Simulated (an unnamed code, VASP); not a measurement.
## Cross-check of Co3O4 between VASP and the unnamed code

One calculation is typed for both programs; each brings its own data sets. How far apart do they land? The cell is taken from a series of runs on this material, whose earlier steps may have relaxed, scaled, displaced or heated it; both programs get it as it stands.

Main program and level: unnamed code; plane waves, with VASP 6.6.1 beside it; PBEsol.

## Step 1: Set-up

The structure is cubic, space group Fd-3m (No. 227). The conventional cell has a = 7.976 Å, b = 7.976 Å, c = 7.976 Å, α = 90.00°, β = 90.00°, γ = 90.00°. Co has 4 O at 1.90 Å nearest. Nearest to Co lie 6 O at 1.90 Å. Nearest to O lie 4 Co at 1.90 Å. Farther neighbours and most contacts between anions are not listed.

As a file:

```cif
data_structure
_symmetry_space_group_name_H-M 'Fd-3m:1'
_symmetry_Int_Tables_number 227
_cell_length_a 7.9756
_cell_length_b 7.9756
_cell_length_c 7.9756
_cell_angle_alpha 90.000
_cell_angle_beta 90.000
_cell_angle_gamma 90.000
_cell_volume 507.33
loop_
_atom_site_label
_atom_site_type_symbol
_atom_site_symmetry_multiplicity
_atom_site_Wyckoff_symbol
_atom_site_fract_x
_atom_site_fract_y
_atom_site_fract_z
_atom_site_occupancy
Co1 Co 8 a 0.25000 0.25000 0.25000 1
Co2 Co 16 d 0.12500 0.62500 0.12500 1
O1 O 32 e 0.38737 0.38737 0.38737 1
```

## Step 2: unnamed code: relaxation of cell and atoms, PBEsol, pair 1

The unnamed code runs on its PAW soft_1 files.

The relaxed volume is the usual yardstick between codes: in a stiff, nearly cubic crystal its relative difference is about their pressure difference at one cell divided by the bulk modulus.

Contents of input.yaml:

```yaml
crystal:
  lattice:
    - [0.0, 3.9878100669, 3.9878100669]
    - [3.9878100669, 0.0, 3.9878100669]
    - [3.9878100669, 3.9878100669, 0.0]
  atoms:
    - { symbol: Co, position: [0.75, 0.75, 0.75], spin: 2.21 }
    - { symbol: Co, position: [0.5, 0.5, 0.5], spin: -2.21 }
    - { symbol: Co, position: [0.125000006, 0.125000006, 0.125000006] }
    - { symbol: Co, position: [0.624999982, 0.125000006, 0.125000006] }
    - { symbol: Co, position: [0.125000006, 0.125000006, 0.624999982] }
    - { symbol: Co, position: [0.125000006, 0.624999982, 0.125000006] }
    - { symbol: O, position: [0.8873727757, 0.8873727757, 0.8873727757] }
    - { symbol: O, position: [0.9121183942, 0.3626272019, 0.3626272019] }
    - { symbol: O, position: [0.8873727757, 0.8873727757, 0.3378816728] }
    - { symbol: O, position: [0.3626272019, 0.9121183942, 0.3626272019] }
    - { symbol: O, position: [0.3378816728, 0.8873727757, 0.8873727757] }
    - { symbol: O, position: [0.3626272019, 0.3626272019, 0.3626272019] }
    - { symbol: O, position: [0.8873727757, 0.3378816728, 0.8873727757] }
    - { symbol: O, position: [0.3626272019, 0.3626272019, 0.9121183942] }
kpoints:
  mp_grid: { grid: [8, 8, 8] }
hamiltonian:
  xc: pbesol
  pseudopotentials: { kind: paw, paw: { folder: soft_1 }, xc_functional: pbe }
scf:
  occupations: { method: gaussian, width: 0.01 }
output:
  forces: true
  stress: true
  eigenvalues: true
  populations: true
magnetization:
  spin_polarized: true
relax:
  adjacent_minimum: "off"
  f_tol: 0.001
  max_steps: 60
  cell: { stress_tol: 0.01 }
```

Run with:

```console
dft run input.yaml --threads 4 --pin off --max-ram 8192MiB --backend cpu --events-out ev --progress --plain --runs-dir out
```

Numbers of over 12 decimals in the logs are rounded to 6 here.

Output:

```text
Engine: dft, x86_64-unknown-linux-gnu
Pseudopotentials: kind: paw
Pseudopotential: Co, paw, valence charge 17, recommended cutoff 420 eV (normal), soft_1/Co.paw
Pseudopotential: O, paw, valence charge 6, recommended cutoff 420 eV (normal), soft_1/O.paw
Functional definition: PBEsol
  exchange = pbesol_x
  correlation = pbesol_c
Crystal: 14 atoms, lattice volume = 126.833 Å³
Basis set: ecut = 420 eV, 2445 PW (Γ), exchange–correlation on 80×80×80 points (8 copies of the dense FFT grid, shifted against one another)
Bands: 93, of which v1, the nominal top of the filled ones, is band 75 counted from 1 (74 counted from 0)
Symmetry: 24 space group operations
Space group: F-43m (ITA 216), of the structure as read, at distance tolerance 5.0e-5 Å
Magnetic group: BNS 227.130 (UNI 1632), of the structure as read, at distance tolerance 5.0e-5 Å
k-points: 29 of 512 (time reversal used)
Non-local potential: Co, projectors of the file, l = 0: 3, l = 1: 2, l = 2: 3, l = 3: 1
Non-local potential: O, projectors of the file, l = 0: 2, l = 1: 2, l = 2: 1
PAW form: soft (Blöchl's): semilocal exchange-correlation on the pseudo side does not see the compensation charge
PAW frozen core: Co, regenerated for the run's functional, and the local potential with it (the file was generated under x = pbe(κ = 0.804, μ = 0.219515), c = pbe(β = 0.066725))
PAW frozen core: O, regenerated for the run's functional, and the local potential with it (the file was generated under x = pbe(κ = 0.804, μ = 0.219515), c = pbe(β = 0.066725))
PAW one-centre angular grid: Co, 590 points (default); XC on 64 Gauss nodes
PAW one-centre angular grid: O, 110 points (default); XC on 64 Gauss nodes
Initial density: superposition of atomic densities (chi_scale 0.1, normalization cell, long waves kept (reshape's long-wave potential 0.02 eV rms))
Starting moments: Σ|m| = 4.42 μB on 2 of 14 sites
Starting magnetic order: antiferromagnet; an inversion exchanges its spin sublattices: spin-degenerate at every k-point
Initial wavefunctions: pseudopotential atomic-orbital guess
Functional: x = pbesol(κ = 0.804, μ = 0.123457), c = pbesol(β = 0.046)
SCF iter   1: F=—  HF=-35030.736582 eV  |F-HF|=—  |Δ(HF+E_count)|=         —  Δρ=9.04e-2 (↑9.04e-2 ↓9.04e-2)  dr2=2.72e1  dr2_m=3.19e-1  M=0.000 μB ∫|m|=4.740 μB  β_m=0.30  ethr=3.10e-3  ⟨swp⟩=6.0  Hψ=16302  notcnv=0  defer=348
Mixer restart at iter 1: flushing history
preconditioner: auto → Resta (q_TF=auto, 2.806 Å⁻¹)  ε∞=11.8  [insulator: Δε(μ)=0.107 eV  Ē_g=10.123 eV  σ=0.010 eV  W_gap=1.00  n_scr=58 (ndim 8)  ℏωp=33.3 eV  f_vac=0.000  D(μ)=0.00/eV (n_scr^D=0)  ε∞_Penn≈11.8]
spin=Collinear: Resta preconditioning applied to the charge; magnetization (m = ρ↑ − ρ↓) channel mixes plain (no charge-response kernel on spin).
[...]
k-point 1 ↑: bands = [... 71 lower, 12.6473, 12.6765, 12.7593, 12.7593, 14.0037, 14.0037, 14.0107, 14.9072, ... 14 higher]
  k-point 2 ↑: bands = [... 71 lower, 12.6143, 12.7215, 12.8664, 12.8664, 13.9381, 13.9381, 13.9970, 14.7983, ... 14 higher]
  k-point 28 ↓: bands = [... 71 lower, 12.8043, 12.8044, 13.0825, 13.1587, 13.5141, 13.7456, 13.9279, 14.3274, ... 14 higher]
--- Relaxed structure (1 steps of the walk, 1 accepted, 1 SCFs on fresh bases) ---
  F+E_penalty+E_count = -35039.22384805 eV   max|allowed force component| = 8.079e-5 eV/Å   (the final SCF, on the basis selected at the relaxed cell)
  cell:  # Å, volume = 126.8333 Å³
    - [0.0, 3.9878100669, 3.9878100669]
    - [3.9878100669, 0.0, 3.9878100669]
    - [3.9878100669, 3.9878100669, 0.0]
  atoms:
    - { symbol: Co, position: [0.75, 0.75, 0.75] }
    - { symbol: Co, position: [0.500000, 0.500000, 0.500000] }
    - { symbol: Co, position: [0.125000006, 0.125000006, 0.125000006] }
    - { symbol: Co, position: [0.625000, 0.125000006, 0.125000006] }
    - { symbol: Co, position: [0.125000006, 0.125000006, 0.625000] }
    - { symbol: Co, position: [0.125000006, 0.625000, 0.125000006] }
    - { symbol: O, position: [0.887372775725, 0.887372775725, 0.887372775725] }
    - { symbol: O, position: [0.912118, 0.362627201925, 0.362627201925] }
    - { symbol: O, position: [0.887372775725, 0.887372775725, 0.337882] }
    - { symbol: O, position: [0.362627201925, 0.912118, 0.362627201925] }
    - { symbol: O, position: [0.337882, 0.887372775725, 0.887372775725] }
    - { symbol: O, position: [0.362627201925, 0.362627201925, 0.362627201925] }
    - { symbol: O, position: [0.887372775725, 0.337882, 0.887372775725] }
    - { symbol: O, position: [0.362627201925, 0.362627201925, 0.912118] }
--- Löwdin populations: 14 sites ---
  site symbol       q [e]    m [muB]
     0     Co     15.8604     2.2001
     1     Co     15.8604    -2.2001
     2     Co     15.8932     0.0000
     3     Co     15.8932     0.0000
     4     Co     15.8932     0.0000
     5     Co     15.8932     0.0000
     6      O      6.7541     0.0804
     7      O      6.7541    -0.0804
     8      O      6.7541     0.0804
     9      O      6.7541    -0.0804
    10      O      6.7541     0.0804
    11      O      6.7541    -0.0804
    12      O      6.7541     0.0804
    13      O      6.7541    -0.0804
  spilling = 0.004490 (of n_electrons = 150.000000)
```

Wall time 3.8 min (4 threads of Intel Xeon at 2.50GHz (Skylake/Cascade Lake), shared host); peak memory 0.95 GiB.

[end of part 1 of 3]

[Lines on the potential files, build, host, timing and source positions are cut from VASP's logs without a mark.]

[Logs are printed without paths, hosts, clocks, repeated set-up lines and the standing remarks that a program may print on its own settings, such as how far it seeks lower states.]

[Hosts, paths, dates, database ids (printed as entryN), source tags and the programs' standing remarks are cut or masked in the printed files.]

[VASP runs that did not converge can be left out without a line of their own.]
